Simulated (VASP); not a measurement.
# NiSb (Breithauptite): convergence with the k-mesh and PAW data sets, part 3 of 3

Aim: find what the k-mesh and PAW data sets change for NiSb (Breithauptite), and what they cost. The atoms are off their equilibrium sites, so that forces can be compared too. The series runs use PBEsol. The atoms of the start are displaced at random from the sites of a P6_3/mmc cell.

VASP 6.6.1, plane waves and PAW; the level of theory is named at each step.

Still holding for the runs below: The k-mesh is coarse for a metal.

So far. Step 11 (PAW data sets: minimal 64: Ni Sb): The series starts at -5.6558 eV an atom and -1.58 GPa, after 15 cycles in 96 s. Step 12 (PAW data sets: recommended 54: Ni Sb): With 30 valence electrons the pressure is -1.58 GPa, +0.00 GPa from the first of the series, after 15 cycles in 94 s.

The database entry behind the starting cell differs from later determinations by our own check (c about 0.3 % short), so it need not match the best structure at ambient conditions.

## (13) PAW data sets: materialsproject 64: Ni pv Sb (continued)

Level of this step: PBEsol, spin-polarised from a ferromagnetic start; plane waves and PAW (Ni_pv, Sb) (VASP).

Parts of OUTCAR (step 13):

```text
  Total       -0.5548539     -1.3277226     -0.8508454     -0.1440445      0.0487103     -0.0270394
  in kB      -12.9940833    -31.0938405    -19.9258889     -3.3733669      1.1407430     -0.6332332
  external PRESSURE =     -21.3379375 kB  Pullay stress =       0.0000000 kB

 POSITION                                       TOTAL-FORCE (eV/Angst)
 -----------------------------------------------------------------------------------
      3.91891      0.00656      0.01887        -0.070541      0.087764     -0.333610
      0.02385      0.00084      2.53404        -0.236088      0.123059      0.332574
     -0.02214      2.31756      1.29332         0.247544     -0.370051     -0.184921
      1.95984      1.12231      3.81536         0.059085      0.159228      0.185957
 -----------------------------------------------------------------------------------
    total drift:                               -0.000664     -0.001276     -0.000228

  FREE ENERGIE OF THE ION-ELECTRON SYSTEM (eV)
  ---------------------------------------------------
  free  energy   TOTEN  =       -22.6622299823 eV

  energy  without entropy=      -22.6404627251  energy(sigma->0) =      -22.65134635

[... 1 part as in an earlier step ...]

[... 3 further parts left out ...]
[key lines of the parts left out:]
E-fermi :   9.4725
```

With 42 valence electrons the pressure is -2.13 GPa, -0.55 GPa from the first of the series, after 15 cycles in 1.9 min.

## (14) PAW data sets: GW 64: Ni sv GW Sb d GW

This step: PBEsol, spin-polarised from a ferromagnetic start; plane waves and PAW (Ni_sv_GW, Sb_d_GW) (VASP 6.6.1).

The input, INCAR:

```
SYSTEM = NiSb
PREC = Accurate
ENCUT = 510
EDIFF = 1E-06
NELM = 100
ISMEAR = -1
SIGMA = 0.05
LREAL = .FALSE.
ALGO = Normal
GGA = PS
NBANDS = 44
ISPIN = 2
MAGMOM = 1 1 0 0
LASPH = .TRUE.
LMAXMIX = 4
LORBIT = 11
LWAVE = .FALSE.
LCHARG = .FALSE.
KPAR = 4
ISIF = 2
```

The input, POSCAR:

```
NiSb
1.0
    3.9280000000      0.0000000000      0.0000000000
   -1.9640000000      3.4017477861      0.0000000000
    0.0000000000      0.0000000000      5.1200000000
Ni Sb
2 2
Direct
   -0.0013490000      0.0019290000      0.0036850000
    0.0061950000      0.0002470000      0.4949290000
    0.3350050000      0.6812850000      0.2526020000
    0.6639020000      0.3299220000      0.7451870000
```

The input, KPOINTS:

```
Automatic mesh
0
Gamma
6 6 4
0 0 0
```

Potentials, in the order of the species: Ni_sv_GW and Sb_d_GW (PBE family, release 64).

Command:

```sh
> mpirun -np 4 vasp_std
```

Log:

```text
[... set-up lines as in an earlier step ...]
 entering main loop
       N       E                     dE             d eps       ncg     rms          rms(c)
DAV:   1     0.103517062527E+04    0.10352E+04   -0.24193E+04 21236   0.129E+04
DAV:   2     0.192132782707E+03   -0.84304E+03   -0.80455E+03 24368   0.203E+03
DAV:   3    -0.575255452225E+01   -0.19789E+03   -0.18891E+03 26284   0.692E+02
DAV:   4    -0.308158589597E+02   -0.25063E+02   -0.23525E+02 25348   0.253E+02
[...]
DAV:  15    -0.244772760781E+02    0.25891E-04   -0.55059E-05 22884   0.261E-01    0.246E-02
DAV:  16    -0.244772727149E+02    0.33631E-05   -0.83811E-06 17348   0.136E-01    0.621E-03
DAV:  17    -0.244772729843E+02   -0.26935E-06   -0.16932E-06 10944   0.327E-02
   1 F= -.24477273E+02 E0= -.24466420E+02  d E =-.217057E-01  mag=    -0.0003
```

Run time: 4.6 min. Hardware: 4 MPI ranks of AMD EPYC 7R43, shared host; peak memory 1.9 GiB; 18 min of CPU time.

From OUTCAR (step 14):

```text
  Total       -0.7363365     -1.5144819     -1.0484978     -0.1453875      0.0487470     -0.0277882
  in kB      -17.2442128    -35.4675443    -24.5546950     -3.4048189      1.1416036     -0.6507708
  external PRESSURE =     -25.7554840 kB  Pullay stress =       0.0000000 kB

 POSITION                                       TOTAL-FORCE (eV/Angst)
 -----------------------------------------------------------------------------------
      3.91891      0.00656      0.01887        -0.070514      0.087881     -0.332297
      0.02385      0.00084      2.53404        -0.237027      0.123745      0.330305
     -0.02214      2.31756      1.29332         0.247812     -0.370836     -0.183772
      1.95984      1.12231      3.81536         0.059728      0.159209      0.185764
 -----------------------------------------------------------------------------------
    total drift:                               -0.000799      0.000678     -0.002006

  FREE ENERGIE OF THE ION-ELECTRON SYSTEM (eV)
  ---------------------------------------------------
  free  energy   TOTEN  =       -24.4772729843 eV

  energy  without entropy=      -24.4555672691  energy(sigma->0) =      -24.46642013

 magnetization (x)
# of ion       s       p       d       f       tot
--------------------------------------------------
    1       -0.000  -0.000  -0.000  -0.000  -0.000
    2       -0.000  -0.000  -0.000  -0.000  -0.000
    3       -0.000   0.000  -0.000  -0.000  -0.000
    4       -0.000   0.000  -0.000  -0.000  -0.000
--------------------------------------------------
tot         -0.000   0.000  -0.000  -0.000  -0.000

[... 3 further parts left out ...]
[key lines of the parts left out:]
E-fermi :   7.7615
```

With 66 valence electrons the pressure is -2.58 GPa, -0.99 GPa from the first of the series, after 17 cycles in 4.6 min.

## (15) The PAW data sets series as a table

This step: convergence of PBEsol results with the datasets; plane waves and PAW (VASP 6.6.1).

No new run; the numbers come from the runs before.

Differences are taken from the run with minimal 64: Ni Sb. Results of the series, by row:

| setting | status | pressure (GPa) | largest force difference (meV/Å) | moment (μB) | SCF cycles | wall time (s) |
| --- | --- | --- | --- | --- | --- | --- |
| minimal 64: Ni Sb, 400 eV | converged | -1.581 | 0 | 2.00e-4 | 15 | 96 |
| recommended 54: Ni Sb, 400 eV | converged | -1.581 | 0 | 2.00e-4 | 15 | 94 |
| materialsproject 64: Ni_pv Sb, 480 eV | converged | -2.134 | 3.643 | -3.00e-4 | 15 | 111 |
| gw 64: Ni_sv_GW Sb_d_GW, 510 eV | converged | -2.576 | 3.004 | -3.00e-4 | 17 | 275.1 |

## (16) Summary of results

```json
{"k-mesh from which the energy stays within 10 meV/atom of the reference": "4 4 3", "k-mesh from which the energy stays within 1 meV/atom of the reference": "none before the reference itself", "k-mesh from which the pressure stays within 0.2 GPa of the reference": "8 8 5", "spread of the pressure over the k-mesh": "2.48 GPa", "spread of the energy over the k-mesh": "143 meV/atom", "spread of the pressure over the PAW data sets": "0.994 GPa"}
```

In words: No run before the reference (12 12 8) settles within 1 meV an atom of it; the nearest step is off by +1.1 meV an atom, +0.14 GPa, 7.0 meV/Å in forces. The pressure holds within 0.2 GPa from 8 8 5 on. The energy swings above and below the reference, since the sum over k-points is not variational. A metal's Fermi surface slows this convergence. The choice of data set moves the pressure between -2.58 GPa (gw 64: Ni_sv_GW Sb_d_GW) and -1.58 GPa (minimal 64: Ni Sb); the cutoffs differ too (400, 480 and 510 eV). Differences are taken from the run with 12 12 8, which is itself not the exact limit. Data sets differ in their zero of energy, so energies are not compared. The runs at 2 2 2; 3 3 2 are over 30 meV an atom or 2 GPa off and describe the material poorly.

[Lines on the potential files, build, host, timing and source positions are cut from VASP's logs without a mark.]

[Logs are printed without paths, hosts, clocks, repeated set-up lines and the standing remarks that a program may print on its own settings, such as how far it seeks lower states.]

[Hosts, paths, dates, database ids (printed as entryN), source tags and the programs' standing remarks are cut or masked in the printed files.]

[A measured line is paired with the nearest computed mode of its activity, which favours agreement.]

[In band tables of VASP the shares of atoms and orbitals are scaled to a sum of 1 inside the atoms' spheres.]
